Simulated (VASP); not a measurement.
# BaTiO3 (Amm2) in VASP: a series of runs

Aim: see how the results for BaTiO3 move with the level of theory and the settings. Levels: LDA, HSE06. Tasks: single point.

Everything below comes from runs of VASP 6.6.1. Logs are shortened: lines on timing, memory, paths and dates and some standing lists are left out, and cuts for length are marked.

**1. The cell of the first run**

It takes space group Amm2 (No. 38, orthorhombic). The conventional cell has a = 3.986 Å, b = 5.674 Å, c = 5.690 Å, α = 90.00°, β = 90.00°, γ = 90.00°. Within 3.6 Å of Ba (site symmetry mm2) lie 12 O at 2.75 to 2.94 Å and 8 Ti at 3.41 to 3.54 Å. Ti (site symmetry mm2) has 6 O at 1.85 to 2.18 Å within 2.5 Å. O (site symmetry mm2) has 2 Ti at 2.00 Å and 4 Ba at 2.75 to 2.94 Å and 8 O at 2.80 to 2.86 Å within 3.0 Å. Within 2.5 Å of O (site symmetry m) lie 2 Ti at 1.85 to 2.18 Å.

**2. Single point, LDA**

Contents of INCAR:

```
PREC = Accurate ; ENCUT = 520
EDIFF = 1E-7 ; ISMEAR = 0
SIGMA = 0.01 ; LREAL = F
LASPH = T ; NELM = 80
ALGO = Normal ; ISIF = 2
LWAVE = F ; LCHARG = F
NBANDS = 28 ; LUSENCCL = F
```

Contents of KPOINTS:

```
Automatic mesh
0
Gamma
  4 4 4
```

Contents of POSCAR:

```
BaTiO3
1.0
    3.9855000000      0.0000000000      0.0000000000
    0.0000000000      2.8369000000      2.8451500000
    0.0000000000     -2.8369000000      2.8451500000
Ba Ti O
1 1 3
Direct
    0.0000000000      0.0089427566      0.0089427566
    0.5000000000      0.5222135766      0.5222135766
    0.0000000000      0.4914234599      0.4914234599
    0.5000000000      0.4926565244      0.9816436825
    0.5000000000      0.9816436825      0.4926565244
```

Potentials or basis: VASP PAW LDA potentials, release 64 (Ba_sv, Ti_sv, O).

On the command line:

```console
cat potpaw_LDA.64/Ba_sv/POTCAR potpaw_LDA.64/Ti_sv/POTCAR potpaw_LDA.64/O/POTCAR > POTCAR
mpirun -np 1 vasp_std > vasp.out
```

OUTCAR:

```text
PREC = Accurate
   ENCUT = 520
   EDIFF = 1E-7
   ISMEAR = 0
   LREAL = F
   LASPH = T
   NELM = 80
   ISIF = 2

 ion  position               nearest neighbor table
   1  0.000  0.009  0.009-   3 2.75   4 2.79   5 2.79   4 2.79   5 2.79   3 2.84   3 2.84   5 2.88
                             4 2.88   5 2.88   4 2.88   3 2.94   2 3.41   2 3.41   2 3.47   2 3.47
   2  0.500  0.522  0.522-   4 1.85   5 1.85   3 2.00   3 2.00   5 2.18   4 2.18   1 3.41   1 3.41
                             1 3.47   1 3.47   1 3.47   1 3.47   1 3.54   1 3.54
   3  0.000  0.491  0.491-   2 2.00   2 2.00   1 2.75   1 2.84   1 2.84   1 2.94
   4  0.500  0.493  0.982-   2 1.85   2 2.18   1 2.79   1 2.79   1 2.88   1 2.88
   5  0.500  0.982  0.493-   2 1.85   2 2.18   1 2.79   1 2.79   1 2.88   1 2.88

  LATTYP: Found a base centered orthorhombic cell.
 ALAT       =     5.6738000000
 B/A-ratio  =     1.0029081039
 C/A-ratio  =     0.7024392823

  Lattice vectors:

 A1 = (   0.0000000000,   2.8369000000,  -2.8451500000)
 A2 = (   0.0000000000,   2.8369000000,   2.8451500000)
 A3 = (   3.9855000000,   0.0000000000,   0.0000000000)

Analysis of symmetry for initial positions (statically):
=====================================================================
 Subroutine PRICEL returns:
 Original cell was already a primitive cell.

 Routine SETGRP: Setting up the symmetry group for a
 base centered orthorhombic supercell.

 Subroutine GETGRP returns: Found  4 space group operations
 (whereof  4 operations were pure point group operations)
 out of a pool of  8 trial point group operations.

The static configuration has the point symmetry C_2v.

Analysis of symmetry for dynamics (positions and initial velocities):
=====================================================================
 Subroutine PRICEL returns:
 Original cell was already a primitive cell.

 Routine SETGRP: Setting up the symmetry group for a
 base centered orthorhombic supercell.

 Subroutine GETGRP returns: Found  4 space group operations
 (whereof  4 operations were pure point group operations)
 out of a pool of  8 trial point group operations.

The dynamic configuration has the point symmetry C_2v.

 Subroutine INISYM returns: Found  4 space group operations
 (whereof  4 operations are pure point group operations),
 and found     1 'primitive' translations

----------------------------------------------------------------------------------------

                                     Primitive cell

  volume of cell :      64.3372

  direct lattice vectors                    reciprocal lattice vectors
     3.985500000  0.000000000  0.000000000     0.250909547  0.000000000 -0.000000000
     0.000000000  2.836900000  2.845150000    -0.000000000  0.176248722  0.175737659
     0.000000000 -2.836900000  2.845150000     0.000000000 -0.176248722  0.175737659

  length of vectors
     3.985500000  4.017820321  4.017820321     0.250909547  0.248892219  0.248892219

  position of ions in fractional coordinates (direct lattice)
     0.000000000  0.008942757  0.008942757
     0.500000000  0.522213577  0.522213577
     0.000000000  0.491423460  0.491423460
     0.500000000  0.492656524  0.981643682
     0.500000000  0.981643682  0.492656524

  ion indices of the primitive-cell ions
   primitive index   ion index
                 1           1
                 2           2
                 3           3
                 4           4
                 5           5

----------------------------------------------------------------------------------------

 KPOINTS: Automatic mesh

Automatic generation of k-mesh.
 Grid dimensions read from file:
 generate k-points for:    4    4    4

 Generating k-lattice:

  Cartesian coordinates                     Fractional coordinates (reciprocal lattice)
     0.062727387  0.000000000 -0.000000000     0.250000000  0.000000000  0.000000000
    -0.000000000  0.044062181  0.043934415     0.000000000  0.250000000 -0.000000000
     0.000000000 -0.044062181  0.043934415     0.000000000 -0.000000000  0.250000000

  Length of vectors
     0.062727387  0.062223055  0.062223055

  Shift w.r.t. Gamma in fractional coordinates (k-lattice)
     0.000000000  0.000000000  0.000000000

 Subroutine IBZKPT returns following result:
 ===========================================

 Found     21 irreducible k-points:

 Following reciprocal coordinates:
            Coordinates               Weight
  0.000000  0.000000  0.000000      1.000000
  0.250000  0.000000  0.000000      2.000000
  0.500000  0.000000  0.000000      1.000000
  0.000000  0.250000  0.000000      4.000000
  0.250000  0.250000  0.000000      8.000000
  0.500000  0.250000  0.000000      4.000000
[... 13 lines left out ...]
  0.250000  0.500000  0.500000      2.000000
  0.500000  0.500000  0.500000      1.000000
   k-points           NKPTS =     21   k-points in BZ     NKDIM =     21   number of bands    NBANDS=     28
   number of dos      NEDOS =    301   number of ions     NIONS =      5
   total plane-waves  NPLWV =  27000
   dimension x,y,z NGX =    30 NGY =   30 NGZ =   30
   dimension x,y,z NGXF=    60 NGYF=   60 NGZF=   60
   ions per type =               1   1   3
   NGX,Y,Z   is equivalent  to a cutoff of  12.51, 12.41, 12.41 a.u.
   NGXF,Y,Z  is equivalent  to a cutoff of  25.03, 24.83, 24.83 a.u.
 SYSTEM =  unknown system
   PREC   = accura    normal or accurate (medium, high low for compatibility)
   ISTART =      0    job   : 0-new  1-cont  2-samecut
   ICHARG =      2    charge: 1-file 2-atom 10-const
   ISPIN  =      1    spin polarized calculation?
   LNONCOLLINEAR =      F non collinear calculations
   LSORBIT =      F    spin-orbit coupling
   LASPH  =      T    aspherical Exc in radial PAW
   ENCUT  =  520.0 eV  38.22 Ry    6.18 a.u.   7.41  7.47  7.47*2*pi/ulx,y,z
   NELM   =     80;   NELMIN=  2; NELMDL= -5     # of ELM steps
   EDIFF  = 0.1E-06   stopping-criterion for ELM
   LREAL  =      F    real-space projection
   EDIFFG = 0.1E-05   stopping-criterion for IOM
   NSW    =      0    number of steps for IOM
   IBRION =     -1    ionic relax: 0-MD 1-quasi-New 2-CG
   NFREE  =      0    steps in history (QN), initial steepest desc. (CG)
   ISIF   =      2    stress and relaxation
   ISYM   =      2    0-nonsym 1-usesym 2-fastsym
   POTIM  = 0.5000    time-step for ionic-motion
   TEBEG  =    0.0;   TEEND  =   0.0 temperature during run
   PSTRESS=    0.0 pullay stress
   NELECT =      40.0000    total number of electrons
   NUPDOWN=      -1.0000    fix difference up-down
   EMIN   =  10.00;   EMAX   =-10.00  energy-range for DOS
   EFERMI =   0.00;   METHOD = LEGACY
   ISMEAR =     0;   SIGMA  =   0.01  broadening in eV -4-tet -1-fermi 0-gaus
   EFERMI_NEDOS =   21; number of points for ismear=-14 and -15
   IALGO  =     38    algorithm
   IMIX   =      4    mixing-type and parameters
     AMIX     =   0.40;   BMIX     =  1.00
     AMIX_MAG =   1.60;   BMIX_MAG =  1.00
  volume/ion in A,a.u.               =      12.87        86.83
  Fermi-wavevector in a.u.,A,eV,Ry     =   1.397250  2.640420 26.562762  1.952308
  Thomas-Fermi vector in A             =   2.520525
   LORBIT       =      0    0 simple, 1 ext, 2 COOP (PROOUT), +10 PAW based schemes
   GGA     = CA    functional components
   LHFCALC =     F    Hartree Fock is set to
   AEXX    =    0.0000 exact exchange contribution
   IVDW    =     0    specifies the selected vdW correction
   LEPSILON=     F    determine dielectric tensor
   LRPA    =     F    only Hartree local field effects (RPA)
 non-spin polarized calculation
 Gauss-broadening in eV      SIGMA  =   0.01
  energy-cutoff  :      520.00
  volume of cell :       64.34
 maximum number of plane-waves:      1753
 NGX is ok and might be reduce to    30
   NGX = 15   NGY = 15   NGZ = 15

 number of electron      39.9999996 magnetization

 Free energy of the ion-electron system (eV)
  ---------------------------------------------------
  ext. energy  EPLUGINS =         0.00000000
  ---------------------------------------------------
  free energy    TOTEN  =       -44.12971371 eV

  energy without entropy =      -44.12971371  energy(sigma->0) =      -44.12971371

 E-fermi :   3.6214     XC(G=0): -11.7043

 val. band max:        3.4877625363   @ k =   0.5000   0.5000   0.5000
 cond. band min:       5.6119150912   @ k =   0.0000   0.0000   0.0000
 fundamental gap:      2.1241525548
 Fermi energy:         3.6213867061

 k-point     1 :       0.0000    0.0000    0.0000
  band No.  band energies     occupation
      1     -52.1258      2.00000
      2     -28.8092      2.00000
      3     -28.7996      2.00000
      4     -28.7380      2.00000
      5     -21.2082      2.00000
      6     -13.0743      2.00000
[... 20 lines left out ...]
     27       8.4254      0.00000
     28      10.5866      0.00000

 k-point     2 :       0.2500    0.0000    0.0000
  band No.  band energies     occupation
      1     -52.1252      2.00000
      2     -28.8081      2.00000
      3     -28.7984      2.00000
      4     -28.7667      2.00000
      5     -21.1459      2.00000
      6     -13.1801      2.00000
[... 20 lines left out ...]
     27       9.4621      0.00000
     28      11.8088      0.00000

 k-point     3 :       0.5000    0.0000    0.0000
  band No.  band energies     occupation
      1     -52.1246      2.00000
      2     -28.8069      2.00000
      3     -28.7972      2.00000
      4     -28.7952      2.00000
      5     -21.0818      2.00000
      6     -13.3565      2.00000
[... 20 lines left out ...]
     27      10.9549      0.00000
     28      11.6495      0.00000

 k-point     4 :       0.0000    0.2500    0.0000
  band No.  band energies     occupation
      1     -52.1253      2.00000
      2     -28.8318      2.00000
      3     -28.8025      2.00000
      4     -28.7369      2.00000
      5     -21.1495      2.00000
      6     -13.1462      2.00000
[... 485 lines left out ...]
     27      11.4954      0.00000
     28      13.2185      0.00000

 k-point    20 :       0.2500    0.5000    0.5000
  band No.  band energies     occupation
      1     -52.1231      2.00000
      2     -28.8570      2.00000
      3     -28.8469      2.00000
      4     -28.7614      2.00000
      5     -20.9775      2.00000
      6     -12.3632      2.00000
[... 20 lines left out ...]
     27      11.5411      0.00000
     28      11.9416      0.00000

 k-point    21 :       0.5000    0.5000    0.5000
  band No.  band energies     occupation
      1     -52.1225      2.00000
      2     -28.8556      2.00000
      3     -28.8454      2.00000
      4     -28.7888      2.00000
      5     -20.9405      2.00000
      6     -12.2067      2.00000
[... 20 lines left out ...]
     27      11.4160      0.00000
     28      11.6142      0.00000

------------------------ aborting loop because EDIFF is reached ----------------------------------------

  FORCE on cell =-STRESS in cart. coord.  units (eV):
  Direction    XX          YY          ZZ          XY          YZ          ZX
  --------------------------------------------------------------------------------------
  -------------------------------------------------------------------------------------
  Total       -2.2971752     -1.4230403     -1.2910860      0.0000000      0.0000000      0.0000000
  in kB      -57.2061467    -35.4377209    -32.1516869      0.0000000      0.0000000      0.0000000
  external PRESSURE =     -41.5985182 kB  Pullay stress =       0.0000000 kB

 VOLUME and BASIS-vectors are now :
 -----------------------------------------------------------------------------
  energy-cutoff  :      520.00
  volume of cell :       64.34
      direct lattice vectors                 reciprocal lattice vectors
     3.985500000  0.000000000  0.000000000     0.250909547  0.000000000 -0.000000000
     0.000000000  2.836900000  2.845150000    -0.000000000  0.176248722  0.175737659
     0.000000000 -2.836900000  2.845150000     0.000000000 -0.176248722  0.175737659

 POSITION                                       TOTAL-FORCE (eV/Angst)
 -----------------------------------------------------------------------------------
      0.00000      0.00000      0.05089         0.000000      0.000000     -0.042374
      1.99275      0.00000      2.97155         0.000000      0.000000     -0.059017
      0.00000      0.00000      2.79635         0.000000      0.000000      0.000313
      1.99275     -1.38721      4.19461         0.000000     -0.055587      0.050539
      1.99275      1.38721      4.19461         0.000000      0.055587      0.050539
 -----------------------------------------------------------------------------------
    total drift:                                0.000000      0.000001     -0.000246

  FREE ENERGIE OF THE ION-ELECTRON SYSTEM (eV)
  ---------------------------------------------------
  free  energy   TOTEN  =       -44.1297137072 eV

  energy  without entropy=      -44.1297137072  energy(sigma->0) =      -44.12971371
```

Wall time 21 s (1 × NVIDIA H100 80GB with 1 thread of AMD EPYC 7R13 (Zen 3), shared host); peak memory 1.2 GiB.

What came out:

- Free energy: -44.1297 eV
- Pressure: -4.2 GPa
- Largest force: 0.075 eV/Å
- Band gap on the k mesh: 2.12 eV (least direct gap 2.52 eV)

Forces in eV/Å, atoms in the order of the input:
```
Ba   0.000  0.000 -0.042
Ti   0.000  0.000 -0.059
O    0.000  0.000  0.000
O    0.000 -0.056  0.051
O    0.000  0.056  0.051
```

Caveat: the cell stands under tension; spin-orbit coupling is left out, which moves the levels of the heavy elements. Expect the measured gap to be larger: semilocal functionals such as LDA lack the derivative discontinuity.

**3. Single point, LDA (strain +2.0%)**

Contents of INCAR:

```
PREC = Accurate
ENCUT = 520
EDIFF = 1E-7
ISMEAR = 0
SIGMA = 0.01
LREAL = False
LASPH = True
NELM = 60
ALGO = Normal
ISIF = 2
LWAVE = False
LCHARG = False
GGA = CA
NBANDS = 28
LUSENCCL = False
```

KPOINTS is that of step 2.

Contents of POSCAR:

```
BaTiO3
1.0
    4.0652100000      0.0000000000      0.0000000000
    0.0000000000      2.8936380000      2.9020530000
    0.0000000000     -2.8936380000      2.9020530000
Ba Ti O
1 1 3
Direct
    0.0000000000      0.0145380597      0.0145380597
    0.5000000000      0.5288834529      0.5288834529
    0.0000000000      0.4895681477      0.4895681477
    0.5000000000      0.4911432341      0.9727471055
    0.5000000000      0.9727471055      0.4911432341
```

Potentials or basis: VASP PAW LDA potentials, release 64 (Ba_sv, Ti_sv, O).

On the command line:

```console
cat potpaw_LDA.64/Ba_sv/POTCAR potpaw_LDA.64/Ti_sv/POTCAR potpaw_LDA.64/O/POTCAR > POTCAR
mpirun -np 1 vasp_std > vasp.out
```

Run time: 23 s. Hardware: 1 × NVIDIA H100 80GB with 1 thread of AMD EPYC 7R13 (Zen 3), shared host; peak memory 1.2 GiB.

The run converged. Its results:

```
Free energy            : -43.9415 eV
Pressure               : -10.0 GPa
Largest force          : 0.134 eV/Å
Band gap on the k mesh : 2.33 eV (least direct gap 2.87 eV)
```

Forces in eV/Å, atoms in the order of the input:
```
Ba   0.000  0.000 -0.059
Ti   0.000  0.000 -0.134
O    0.000  0.000  0.026
O    0.000 -0.078  0.083
O    0.000  0.078  0.083
```

Stress tensor (GPa, compression positive):
```
-13.28   0.00   0.00
  0.00  -9.03   0.00
  0.00   0.00  -7.75
```

Levels at points of the mesh, in eV from the valence-band top:
| k point | band 16 | band 17 | band 18 | band 19 | band 20 | band 21 | band 22 | band 23 | band 24 | band 25 |
| --- | --- | --- | --- | --- | --- | --- | --- | --- | --- | --- |
| (0.00, 0.00, 0.00) | -1.53 | -1.19 | -0.75 | -0.63 | -0.54 | 2.33 | 2.52 | 2.77 | 4.27 | 4.53 |
| (0.50, 0.00, 0.00) | -2.20 | -1.49 | -1.43 | -1.32 | -1.29 | 2.83 | 3.43 | 3.71 | 4.43 | 5.48 |
| (0.00, 0.50, 0.00) | -1.99 | -1.80 | -1.67 | -1.07 | -0.84 | 2.52 | 3.67 | 3.73 | 4.31 | 5.82 |
| (0.50, 0.50, 0.00) | -2.50 | -1.72 | -1.07 | -0.99 | -0.10 | 3.59 | 3.76 | 3.98 | 4.65 | 7.21 |
| (0.00, 0.50, 0.50) | -2.70 | -1.62 | -0.84 | -0.75 | -0.32 | 3.70 | 3.72 | 3.94 | 4.85 | 7.29 |
| (0.50, 0.50, 0.50) | -2.49 | -2.40 | -0.27 | -0.05 | 0.00 | 4.03 | 4.18 | 4.27 | 6.07 | 6.21 |

Caveat: the cell differs from its parent crystal (strain +2.0%); the stress differs along the axes, from -13 to -8 GPa; spin-orbit coupling is left out, which moves the levels of the heavy elements.

(Continued in part 2 of 2.)
